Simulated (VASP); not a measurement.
# Cu3Pt (Pm-3m) in VASP: single point with PBEsol

Aim: the single point of Cu3Pt with PBEsol.

Program: VASP 6.6.1. These are calculated values, not measurements. Logs are shortened: lines on timing, memory, paths and dates and some standing lists are left out, and cuts for length are marked.

**1. The cell of the first run**

The structure is cubic, space group Pm-3m (No. 221). Conventional cell: a = 3.710 Å, b = 3.710 Å, c = 3.710 Å, α = 90.00°, β = 90.00°, γ = 90.00°. Cu (site symmetry 4/mmm) has 8 Cu at 2.62 Å and 4 Pt at 2.62 Å within 3.5 Å. Within 3.5 Å of Pt (site symmetry m-3m) lie 12 Cu at 2.62 Å.

**2. Single point, PBEsol, collinear spin**

INCAR reads:

```
ALGO = Normal
EDIFF = 1E-6
ENCUT = 520
GGA = PS
ISIF = 2
ISMEAR = 1
ISPIN = 2
LASPH = T
LCHARG = F
LMAXMIX = 4
LORBIT = 11
LREAL = F
LWAVE = F
MAGMOM = 4 -2 2 -0.5
NBANDS = 34
NELM = 150
PREC = Accurate
SIGMA = 0.05
```

KPOINTS reads:

```
k-points
0
Gamma
  6 6 6
```

POSCAR reads:

```
Cu3Pt
1.0
    3.7100000000      0.0000000000      0.0000000000
    0.0000000000      3.7100000000      0.0000000000
    0.0000000000      0.0000000000      3.7100000000
Cu Pt
3 1
Direct
    0.0000000000      0.5000000000      0.5000000000
    0.5000000000      0.0000000000      0.5000000000
    0.5000000000      0.5000000000      0.0000000000
    0.0000000000      0.0000000000      0.0000000000
```

Potentials or basis: VASP PAW PBE potentials, release 64 (Cu, Pt).

On the command line:

```console
$ cat potpaw_PBE.64/Cu/POTCAR potpaw_PBE.64/Pt/POTCAR > POTCAR
$ mpirun -np 1 vasp_std > vasp.out
```

OUTCAR:

```text
EDIFF = 1E-6
   ENCUT = 520
   GGA = PS
   ISIF = 2
   ISMEAR = 1
   ISPIN = 2
   LASPH = T
   LORBIT = 11
   LREAL = F
   NELM = 150
   PREC = Accurate

 ion  position               nearest neighbor table
   1  0.000  0.500  0.500-   2 2.62   3 2.62   4 2.62   3 2.62   4 2.62   2 2.62   4 2.62   4 2.62
                             2 2.62   3 2.62   3 2.62   2 2.62
   2  0.500  0.000  0.500-   1 2.62   3 2.62   4 2.62   3 2.62   4 2.62   1 2.62   3 2.62   3 2.62
                             1 2.62   4 2.62   4 2.62   1 2.62
   3  0.500  0.500  0.000-   1 2.62   2 2.62   4 2.62   1 2.62   2 2.62   2 2.62   4 2.62   2 2.62
                             1 2.62   4 2.62   1 2.62   4 2.62
   4  0.000  0.000  0.000-   1 2.62   2 2.62   3 2.62   1 2.62   2 2.62   1 2.62   3 2.62   1 2.62
                             2 2.62   3 2.62   2 2.62   3 2.62

  LATTYP: Found a simple cubic cell.
 ALAT       =     3.7100000000

  Lattice vectors:

 A1 = (   3.7100000000,   0.0000000000,   0.0000000000)
 A2 = (   0.0000000000,   3.7100000000,   0.0000000000)
 A3 = (   0.0000000000,   0.0000000000,   3.7100000000)

Analysis of symmetry for initial positions (statically):
=====================================================================
 Subroutine PRICEL returns:
 Original cell was already a primitive cell.

 Routine SETGRP: Setting up the symmetry group for a
 simple cubic supercell.

 Subroutine GETGRP returns: Found 48 space group operations
 (whereof 48 operations were pure point group operations)
 out of a pool of 48 trial point group operations.

The static configuration has the point symmetry O_h .

Analysis of symmetry for dynamics (positions and initial velocities):
=====================================================================
 Subroutine PRICEL returns:
 Original cell was already a primitive cell.

 Routine SETGRP: Setting up the symmetry group for a
 simple cubic supercell.

 Subroutine GETGRP returns: Found 48 space group operations
 (whereof 48 operations were pure point group operations)
 out of a pool of 48 trial point group operations.

The dynamic configuration has the point symmetry O_h .

Analysis of structural, dynamic, and magnetic symmetry:
=====================================================================
 Subroutine PRICEL returns:
 Original cell was already a primitive cell.

 Routine SETGRP: Setting up the symmetry group for a
 simple cubic supercell.

 Subroutine GETGRP returns: Found  8 space group operations
 (whereof  8 operations were pure point group operations)
 out of a pool of 48 trial point group operations.

The overall configuration has the point symmetry D_2h.

 Subroutine INISYM returns: Found  8 space group operations
 (whereof  8 operations are pure point group operations),
 and found     1 'primitive' translations

----------------------------------------------------------------------------------------

                                     Primitive cell

  volume of cell :      51.0648

  direct lattice vectors                    reciprocal lattice vectors
     3.710000000  0.000000000  0.000000000     0.269541779  0.000000000  0.000000000
     0.000000000  3.710000000  0.000000000     0.000000000  0.269541779  0.000000000
     0.000000000  0.000000000  3.710000000     0.000000000  0.000000000  0.269541779

  length of vectors
     3.710000000  3.710000000  3.710000000     0.269541779  0.269541779  0.269541779

  position of ions in fractional coordinates (direct lattice)
     0.000000000  0.500000000  0.500000000
     0.500000000  0.000000000  0.500000000
     0.500000000  0.500000000  0.000000000
     0.000000000  0.000000000  0.000000000

  ion indices of the primitive-cell ions
   primitive index   ion index
                 1           1
                 2           2
                 3           3
                 4           4

----------------------------------------------------------------------------------------

 KPOINTS: k-points

Automatic generation of k-mesh.
 Grid dimensions read from file:
 generate k-points for:    6    6    6

 Generating k-lattice:

  Cartesian coordinates                     Fractional coordinates (reciprocal lattice)
     0.044923630  0.000000000  0.000000000     0.166666667  0.000000000  0.000000000
     0.000000000  0.044923630  0.000000000     0.000000000  0.166666667  0.000000000
     0.000000000  0.000000000  0.044923630     0.000000000  0.000000000  0.166666667

  Length of vectors
     0.044923630  0.044923630  0.044923630

  Shift w.r.t. Gamma in fractional coordinates (k-lattice)
     0.000000000  0.000000000  0.000000000

 Subroutine IBZKPT returns following result:
 ===========================================

 Found     64 irreducible k-points:

 Following reciprocal coordinates:
            Coordinates               Weight
  0.000000  0.000000  0.000000      1.000000
  0.166667  0.000000  0.000000      2.000000
  0.000000  0.166667  0.000000      2.000000
  0.000000  0.000000  0.166667      2.000000
  0.333333  0.000000  0.000000      2.000000
  0.000000  0.333333  0.000000      2.000000
[... 16 lines left out ...]
 -0.166667  0.500000  0.000000      2.000000
  0.500000  0.000000  0.166667      2.000000
 [... further k-points ...]
   k-points           NKPTS =     64   k-points in BZ     NKDIM =     64   number of bands    NBANDS=     34
   number of dos      NEDOS =    301   number of ions     NIONS =      4
   total plane-waves  NPLWV =  21952
   dimension x,y,z NGX =    28 NGY =   28 NGZ =   28
   dimension x,y,z NGXF=    56 NGYF=   56 NGZF=   56
   ions per type =               3   1
   NGX,Y,Z   is equivalent  to a cutoff of  12.55, 12.55, 12.55 a.u.
   NGXF,Y,Z  is equivalent  to a cutoff of  25.09, 25.09, 25.09 a.u.
 SYSTEM =  unknown system
   PREC   = accura    normal or accurate (medium, high low for compatibility)
   ISTART =      0    job   : 0-new  1-cont  2-samecut
   ICHARG =      2    charge: 1-file 2-atom 10-const
   ISPIN  =      2    spin polarized calculation?
   LNONCOLLINEAR =      F non collinear calculations
   LSORBIT =      F    spin-orbit coupling
   LASPH  =      T    aspherical Exc in radial PAW
   ENCUT  =  520.0 eV  38.22 Ry    6.18 a.u.   6.90  6.90  6.90*2*pi/ulx,y,z
   NELM   =    150;   NELMIN=  2; NELMDL= -5     # of ELM steps
   EDIFF  = 0.1E-05   stopping-criterion for ELM
   LREAL  =      F    real-space projection
   EDIFFG = 0.1E-04   stopping-criterion for IOM
   NSW    =      0    number of steps for IOM
   IBRION =     -1    ionic relax: 0-MD 1-quasi-New 2-CG
   NFREE  =      0    steps in history (QN), initial steepest desc. (CG)
   ISIF   =      2    stress and relaxation
   ISYM   =      2    0-nonsym 1-usesym 2-fastsym
   POTIM  = 0.5000    time-step for ionic-motion
   TEBEG  =    0.0;   TEEND  =   0.0 temperature during run
   PSTRESS=    0.0 pullay stress
   NELECT =      43.0000    total number of electrons
   NUPDOWN=      -1.0000    fix difference up-down
   EMIN   =  10.00;   EMAX   =-10.00  energy-range for DOS
   EFERMI =   0.00;   METHOD = LEGACY
   ISMEAR =     1;   SIGMA  =   0.05  broadening in eV -4-tet -1-fermi 0-gaus
   EFERMI_NEDOS =   21; number of points for ismear=-14 and -15
   IALGO  =     38    algorithm
   IMIX   =      4    mixing-type and parameters
     AMIX     =   0.40;   BMIX     =  1.00
     AMIX_MAG =   1.60;   BMIX_MAG =  1.00
  volume/ion in A,a.u.               =      12.77        86.15
  Fermi-wavevector in a.u.,A,eV,Ry     =   1.545932  2.921388 32.516645  2.389906
  Thomas-Fermi vector in A             =   2.651240
   LORBIT       =     11    0 simple, 1 ext, 2 COOP (PROOUT), +10 PAW based schemes
   GGA     = PS    functional components
   LHFCALC =     F    Hartree Fock is set to
   AEXX    =    0.0000 exact exchange contribution
   IVDW    =     0    specifies the selected vdW correction
   LEPSILON=     F    determine dielectric tensor
   LRPA    =     F    only Hartree local field effects (RPA)
 spin polarized calculation
 Methfessel and Paxton  Order N= 1 SIGMA  =   0.05
  energy-cutoff  :      520.00
  volume of cell :       51.06
 maximum number of plane-waves:      1406
   NGX = 13   NGY = 13   NGZ = 13

 number of electron      43.0000101 magnetization      -0.0001777

 number of electron      43.0000101 magnetization       0.0001838

 Free energy of the ion-electron system (eV)
  ---------------------------------------------------
  ext. energy  EPLUGINS =         0.00000000
  ---------------------------------------------------
  free energy    TOTEN  =       -20.40053677 eV

  energy without entropy =      -20.39968473  energy(sigma->0) =      -20.40025275

 E-fermi :   7.9009     XC(G=0): -13.0454

 val. band max:        7.8908896718   @ k =   0.0000   0.0000   0.0000
 cond. band min:       7.9110798673   @ k =   0.1667   0.5000   0.5000
 fundamental gap:      0.0201901956
 Fermi energy:         7.9009253599

 spin component 1

 k-point     1 :       0.0000    0.0000    0.0000
  band No.  band energies     occupation
      1      -1.2196      1.00000
      2       2.5970      1.00000
      3       2.5970      1.00000
      4       3.4512      1.00000
      5       3.4512      1.00000
      6       3.4513      1.00000
[... 853 lines left out ...]
     32      23.1554      0.00000
     33      23.7891      0.00000

 [... further k-points ...]

 spin component 2

 k-point     1 :       0.0000    0.0000    0.0000
  band No.  band energies     occupation
      1      -1.2196      1.00000
      2       2.5970      1.00000
      3       2.5970      1.00000
      4       3.4512      1.00000
      5       3.4512      1.00000
      6       3.4513      1.00000
[... 853 lines left out ...]
     32      23.1554      0.00000
     33      23.7891      0.00000

 [... further k-points ...]

 [bands above 33 left out]

------------------------ aborting loop because EDIFF is reached ----------------------------------------

  FORCE on cell =-STRESS in cart. coord.  units (eV):
  Direction    XX          YY          ZZ          XY          YZ          ZX
  --------------------------------------------------------------------------------------
  -------------------------------------------------------------------------------------
  Total       -1.9907878     -1.9903323     -1.9903740      0.0000000      0.0000000      0.0000000
  in kB      -62.4617046    -62.4474134    -62.4487197      0.0000000      0.0000000      0.0000000
  external PRESSURE =     -62.4526126 kB  Pullay stress =       0.0000000 kB

 VOLUME and BASIS-vectors are now :
 -----------------------------------------------------------------------------
  energy-cutoff  :      520.00
  volume of cell :       51.06
      direct lattice vectors                 reciprocal lattice vectors
     3.710000000  0.000000000  0.000000000     0.269541779  0.000000000  0.000000000
     0.000000000  3.710000000  0.000000000     0.000000000  0.269541779  0.000000000
     0.000000000  0.000000000  3.710000000     0.000000000  0.000000000  0.269541779

 POSITION                                       TOTAL-FORCE (eV/Angst)
 -----------------------------------------------------------------------------------
      0.00000      1.85500      1.85500         0.000000      0.000000      0.000000
      1.85500      0.00000      1.85500         0.000000      0.000000      0.000000
      1.85500      1.85500      0.00000         0.000000      0.000000      0.000000
      0.00000      0.00000      0.00000         0.000000      0.000000      0.000000
 -----------------------------------------------------------------------------------
    total drift:                                0.000000      0.000000      0.000000

  FREE ENERGIE OF THE ION-ELECTRON SYSTEM (eV)
  ---------------------------------------------------
  free  energy   TOTEN  =       -20.4005367655 eV

  energy  without entropy=      -20.3996847293  energy(sigma->0) =      -20.40025275

 total charge

# of ion       s       p       d       tot
------------------------------------------
    1        0.429   0.380   9.174   9.983
    2        0.429   0.380   9.174   9.983
    3        0.429   0.380   9.174   9.983
    4        0.670   0.552   8.130   9.352
--------------------------------------------------
tot          1.956   1.691  35.652  39.300

 magnetization (x)

# of ion       s       p       d       tot
------------------------------------------
    1        0.000   0.000   0.000   0.000
    2        0.000   0.000   0.000   0.000
    3        0.000   0.000   0.000   0.000
    4       -0.000   0.000  -0.000  -0.000
--------------------------------------------------
tot          0.000   0.000   0.000   0.000
```

It took 3.2 min on 1 thread of Intel Xeon Platinum 8259CL at 2.50GHz (Skylake/Cascade Lake), shared host; peak memory 0.29 GiB.

What came out:

```yaml
Free_energy: -20.4005 eV
Pressure: -6.2 GPa
Net_moment: 0.00 μB per cell
Valence_electrons_inside_the_program's_atomic_spheres: Cu 9.98; Pt 9.35
```

Caveat: the cell stands under tension; the PAW data sets were made with another functional, which shifts forces and pressure a little; spin-orbit coupling is left out, which moves the levels of the heavy elements.
